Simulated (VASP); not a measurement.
# In2Au in VASP: a series of runs

In2Au is run at these levels: r2SCAN; tasks: single point.

Everything below comes from runs of VASP 6.6.1. Logs are shortened: lines on timing, memory, paths and dates and some standing lists are left out, and cuts for length are marked.

## Step 1: The cell of the first run

Symmetry: Immm, No. 71, orthorhombic system. Conventional cell: a = 4.552 Å, b = 4.669 Å, c = 6.602 Å, α = 90.00°, β = 90.00°, γ = 90.00°. In (site symmetry mm2) has 4 Au at 2.81 to 2.86 Å and 6 In at 3.26 to 3.30 Å within 3.7 Å. Au (site symmetry mmm) has 8 In at 2.81 to 2.86 Å within 3.7 Å.

## Step 2: Single point, r2SCAN (uniaxial strain along a: -2.0 %)

Contents of POSCAR:

```
In2Au
1.0
    3.2190649581      3.2190649581      0.0000000000
   -3.3011839621      3.3011839621      0.0000000000
    0.0000000000      0.0000000000      6.6023679243
In Au
4 2
Direct
    0.0000000000      0.5000000000      0.7500000000
    0.5000000000      0.0000000000      0.7500000000
    0.5000000000      0.0000000000      0.2500000000
    0.0000000000      0.5000000000      0.2500000000
    0.0000000000      0.0000000000      0.0000000000
    0.5000000000      0.5000000000      0.5000000000
```

Contents of INCAR.step1:

```
PREC = Accurate
ENCUT = 520
ISMEAR = 0
SIGMA = 0.1
LREAL = F
LASPH = T
NELM = 80
NBANDS = 46
GGA = PE
ALGO = Normal
EDIFF = 1E-4
LWAVE = T
LCHARG = F
```

Contents of INCAR.step2:

```
PREC = Accurate
ENCUT = 520
EDIFF = 1E-7
ISMEAR = 0
SIGMA = 0.1
LREAL = F
LASPH = T
NELM = 80
ALGO = Normal
ISIF = 2
LWAVE = F
LCHARG = F
METAGGA = R2SCAN
LMIXTAU = T
NBANDS = 46
ISTART = 1
```

Contents of KPOINTS:

```
regular mesh
0
Gamma
  8 8 6
```

Potentials or basis: VASP PAW PBE potentials, release 64 (In_d, Au).

The run is started by

```sh
$ cat potpaw_PBE.64/In_d/POTCAR potpaw_PBE.64/Au/POTCAR > POTCAR
$ cp INCAR.step1 INCAR
$ mpirun -np 1 vasp_std > vasp.out
$ cp INCAR.step2 INCAR
$ mpirun -np 1 vasp_std > vasp.out
```

OUTCAR:

```text
PREC = Accurate
   ENCUT = 520
   EDIFF = 1E-7
   ISMEAR = 0
   LREAL = F
   LASPH = T
   NELM = 80
   ISIF = 2
   METAGGA = R2SCAN
   ISTART = 1

 ion  position               nearest neighbor table
   1  0.000  0.500  0.750-   6 2.81   6 2.81   5 2.86   5 2.86   2 3.26   2 3.26   2 3.26   2 3.26
                             4 3.30   4 3.30
   2  0.500  0.000  0.750-   5 2.81   5 2.81   6 2.86   6 2.86   1 3.26   1 3.26   1 3.26   1 3.26
                             3 3.30   3 3.30
   3  0.500  0.000  0.250-   5 2.81   5 2.81   6 2.86   6 2.86   4 3.26   4 3.26   4 3.26   4 3.26
                             2 3.30   2 3.30
   4  0.000  0.500  0.250-   6 2.81   6 2.81   5 2.86   5 2.86   3 3.26   3 3.26   3 3.26   3 3.26
                             1 3.30   1 3.30
   5  0.000  0.000  0.000-   2 2.81   3 2.81   2 2.81   3 2.81   1 2.86   4 2.86   1 2.86   4 2.86

   6  0.500  0.500  0.500-   1 2.81   4 2.81   1 2.81   4 2.81   2 2.86   3 2.86   3 2.86   2 2.86

  LATTYP: Found a simple orthorhombic cell.
 ALAT       =     4.5524453219
 B/A-ratio  =     1.0255102041
 C/A-ratio  =     1.4502904390

  Lattice vectors:

 A1 = (   3.2190649581,   3.2190649581,   0.0000000000)
 A2 = (  -3.3011839621,   3.3011839621,   0.0000000000)
 A3 = (   0.0000000000,   0.0000000000,   6.6023679243)

Analysis of symmetry for initial positions (statically):
=====================================================================
 Subroutine PRICEL returns following result:

  LATTYP: Found a body centered orthorhombic cell.
 ALAT       =     4.5524453219
 B/A-ratio  =     1.0255102041
 C/A-ratio  =     1.4502904390

  Lattice vectors:

 A1 = (   0.0410595020,  -3.2601244601,  -3.3011839622)
 A2 = (  -0.0410595020,   3.2601244601,  -3.3011839622)
 A3 = (   3.2601244601,  -0.0410595020,   3.3011839622)

   2 primitive cells build up your supercell.

 Routine SETGRP: Setting up the symmetry group for a
 simple orthorhombic supercell.

 Subroutine GETGRP returns: Found  8 space group operations
 (whereof  8 operations were pure point group operations)
 out of a pool of  8 trial point group operations.

The static configuration has the point symmetry D_2h.

Analysis of symmetry for dynamics (positions and initial velocities):
=====================================================================
 Subroutine PRICEL returns following result:

  LATTYP: Found a body centered orthorhombic cell.
 ALAT       =     4.5524453219
 B/A-ratio  =     1.0255102041
 C/A-ratio  =     1.4502904390

  Lattice vectors:
[... 119 lines left out ...]
   NSW    =      0    number of steps for IOM
   IBRION =     -1    ionic relax: 0-MD 1-quasi-New 2-CG
   NFREE  =      0    steps in history (QN), initial steepest desc. (CG)
   ISIF   =      2    stress and relaxation
   ISYM   =      2    0-nonsym 1-usesym 2-fastsym
   POTIM  = 0.5000    time-step for ionic-motion
   TEBEG  =    0.0;   TEEND  =   0.0 temperature during run
   PSTRESS=    0.0 pullay stress
   NELECT =      74.0000    total number of electrons
   NUPDOWN=      -1.0000    fix difference up-down
   EMIN   =  10.00;   EMAX   =-10.00  energy-range for DOS
   EFERMI =   0.00;   METHOD = LEGACY
   ISMEAR =     0;   SIGMA  =   0.10  broadening in eV -4-tet -1-fermi 0-gaus
   EFERMI_NEDOS =   21; number of points for ismear=-14 and -15
   IALGO  =     38    algorithm
   IMIX   =      4    mixing-type and parameters
     AMIX     =   0.40;   BMIX     =  1.00
     AMIX_MAG =   1.60;   BMIX_MAG =  1.00
  volume/ion in A,a.u.               =      23.39       157.82
  Fermi-wavevector in a.u.,A,eV,Ry     =   1.322642  2.499431 23.801789  1.749382
  Thomas-Fermi vector in A             =   2.452308
   LORBIT       =      0    0 simple, 1 ext, 2 COOP (PROOUT), +10 PAW based schemes
   METAGGA = R2SCAN    functional components
   LHFCALC =     F    Hartree Fock is set to
   AEXX    =    0.0000 exact exchange contribution
   IVDW    =     0    specifies the selected vdW correction
   LEPSILON=     F    determine dielectric tensor
   LRPA    =     F    only Hartree local field effects (RPA)
 non-spin polarized calculation
 Gauss-broadening in eV      SIGMA  =   0.10
  energy-cutoff  :      520.00
  volume of cell :      140.32
 maximum number of plane-waves:      3806
 NGX is ok and might be reduce to    36
   NGX = 17   NGY = 17   NGZ = 25

 number of electron      74.0000008 magnetization

 Free energy of the ion-electron system (eV)
  ---------------------------------------------------
  ext. energy  EPLUGINS =         0.00000000
  ---------------------------------------------------
  free energy    TOTEN  =      -193.36865498 eV

  energy without entropy =     -193.36378941  energy(sigma->0) =     -193.36622219

 E-fermi :   7.8507     XC(G=0): -11.4969

 val. band max:        7.8488024298   @ k =   0.0000   0.0000   0.5000
 cond. band min:       7.8575468324   @ k =   0.0000   0.1250   0.5000
 fundamental gap:      0.0087444025
 Fermi energy:         7.8507027391

 k-point     1 :       0.0000    0.0000    0.0000
  band No.  band energies     occupation
      1      -7.6889      2.00000
      2      -7.6690      2.00000
      3      -7.6396      2.00000
      4      -7.6198      2.00000
      5      -7.5343      2.00000
      6      -7.5223      2.00000
[... 1165 lines left out ...]
     45      16.6396      0.00000
     46      16.6396      0.00000

 [... further k-points ...]

------------------------ aborting loop because EDIFF is reached ----------------------------------------

  FORCE on cell =-STRESS in cart. coord.  units (eV):
  Direction    XX          YY          ZZ          XY          YZ          ZX
  --------------------------------------------------------------------------------------
  -------------------------------------------------------------------------------------
  Total        1.0919651      1.0919651      0.2754585      1.2401117      0.0000000      0.0000000
  in kB       12.4678096     12.4678096      3.1451228     14.1593137      0.0000000      0.0000000
  external PRESSURE =       9.3602473 kB  Pullay stress =       0.0000000 kB

 VOLUME and BASIS-vectors are now :
 -----------------------------------------------------------------------------
  energy-cutoff  :      520.00
  volume of cell :      140.32
      direct lattice vectors                 reciprocal lattice vectors
     3.219064958  3.219064958  0.000000000     0.155324607  0.155324607  0.000000000
    -3.301183962  3.301183962  0.000000000    -0.151460811  0.151460811  0.000000000
     0.000000000  0.000000000  6.602367924     0.000000000  0.000000000  0.151460811

 POSITION                                       TOTAL-FORCE (eV/Angst)
 -----------------------------------------------------------------------------------
     -1.65059      1.65059      4.95178        -0.000000      0.000000      0.118958
      1.60953      1.60953      4.95178        -0.000000     -0.000000     -0.118958
      1.60953      1.60953      1.65059         0.000000      0.000000      0.118958
     -1.65059      1.65059      1.65059        -0.000000      0.000000     -0.118958
      0.00000      0.00000      0.00000         0.000000     -0.000000     -0.000000
     -0.04106      3.26012      3.30118         0.000000     -0.000000      0.000000
 -----------------------------------------------------------------------------------
    total drift:                                0.000000      0.000000      0.000000

  FREE ENERGIE OF THE ION-ELECTRON SYSTEM (eV)
  ---------------------------------------------------
  free  energy   TOTEN  =      -193.3686549831 eV

  energy  without entropy=     -193.3637894056  energy(sigma->0) =     -193.36622219
```

OUTCAR.step1:

```text
PREC = Accurate
   ENCUT = 520
   ISMEAR = 0
   LREAL = F
[... 1438 lines left out ...]
      1.60953      1.60953      1.65059        -0.000000      0.000000      0.129813
     -1.65059      1.65059      1.65059         0.000000     -0.000000     -0.129813
      0.00000      0.00000      0.00000        -0.000000      0.000000      0.000000
     -0.04106      3.26012      3.30118        -0.000000      0.000000     -0.000000
 -----------------------------------------------------------------------------------
    total drift:                                0.000000      0.000000      0.000000

  FREE ENERGIE OF THE ION-ELECTRON SYSTEM (eV)
  ---------------------------------------------------
  free  energy   TOTEN  =       -18.0418637319 eV

  energy  without entropy=      -18.0369389417  energy(sigma->0) =      -18.03940134
```

OSZICAR.step1:

```text
N       E                     dE             d eps       ncg     rms          rms(c)
DAV:   1     0.833978047963E+03    0.83398E+03   -0.34567E+04  9274   0.216E+03
DAV:   2     0.983404847440E+02   -0.73564E+03   -0.71023E+03  9252   0.567E+02
DAV:   3    -0.131451705701E+02   -0.11149E+03   -0.10763E+03  9854   0.216E+02
DAV:   4    -0.190743538458E+02   -0.59292E+01   -0.58498E+01 10974   0.516E+01
DAV:   5    -0.192810894296E+02   -0.20674E+00   -0.20655E+00 12928   0.892E+00    0.112E+01
DAV:   6    -0.181436833086E+02    0.11374E+01   -0.52877E+00 10118   0.133E+01    0.633E+00
DAV:   7    -0.180672759177E+02    0.76407E-01   -0.31839E-01 11450   0.477E+00    0.361E+00
DAV:   8    -0.180436362589E+02    0.23640E-01   -0.87070E-02 11952   0.254E+00    0.360E-01
DAV:   9    -0.180414350912E+02    0.22012E-02   -0.16089E-02 12272   0.133E+00    0.321E-01
DAV:  10    -0.180417824127E+02   -0.34732E-03   -0.18963E-03 11322   0.349E-01    0.695E-02
DAV:  11    -0.180418637319E+02   -0.81319E-04   -0.89334E-05  6892   0.570E-02
   1 F= -.18041864E+02 E0= -.18039401E+02  d E =-.492479E-02
```

Run time: 23 min. Hardware: 1 thread of AMD EPYC 9R45 (Zen 5), shared host; peak memory 0.58 GiB.

Results:

```
Free energy            : -193.3687 eV
Pressure               : 0.9 GPa
Largest force          : 0.119 eV/Å
Band gap on the k mesh : zero (bands 37 and 38 overlap by 3.54 eV)
```

Forces on the atoms (eV/Å):
```
In   0.000  0.000  0.119
In   0.000  0.000 -0.119
In   0.000  0.000  0.119
In   0.000  0.000 -0.119
Au   0.000  0.000  0.000
Au   0.000  0.000  0.000
```

Stress tensor (GPa, compression positive):
```
1.25 1.42 0.00
1.42 1.25 0.00
0.00 0.00 0.31
```

Levels at points of the mesh, in eV from the Fermi level:
```csv
k point,band 33,band 34,band 35,band 36,band 37,band 38,band 39,band 40,band 41,band 42
"(0.00, 0.00, 0.00)",-4.56,-2.09,-1.80,-0.19,0.47,2.61,2.95,3.21,3.25,3.67
"(0.50, 0.00, 0.00)",-3.09,-3.09,-2.92,-2.92,0.60,0.60,2.09,2.09,4.11,4.11
"(0.00, 0.50, 0.00)",-3.06,-3.06,-3.04,-3.04,0.75,0.75,2.47,2.47,4.43,4.43
"(0.50, 0.50, 0.00)",-4.50,-4.50,-2.05,-2.05,-1.96,-1.96,-0.30,-0.30,2.49,2.49
"(0.00, 0.00, 0.50)",-1.08,-1.08,-0.37,-0.37,-0.11,-0.11,0.00,0.00,3.33,3.33
"(0.50, 0.00, 0.50)",-4.94,-4.94,0.72,0.72,0.77,0.77,1.72,1.72,2.94,2.94
"(0.00, 0.50, 0.50)",-4.92,-4.92,0.80,0.80,0.95,0.95,1.90,1.90,3.12,3.12
"(0.50, 0.50, 0.50)",-4.12,-4.12,-4.05,-4.05,-2.26,-2.26,3.63,3.63,3.75,3.75
```

Caveat: the cell differs from its parent crystal (uniaxial strain along a: -2.0 %); the PAW data sets were made with another functional, which shifts forces and pressure a little; spin-orbit coupling is left out, which moves the levels of the heavy elements.

(Continued in part 2 of 2.)

The gap in the log of VASP goes by the Fermi energy; the results here count the filled bands.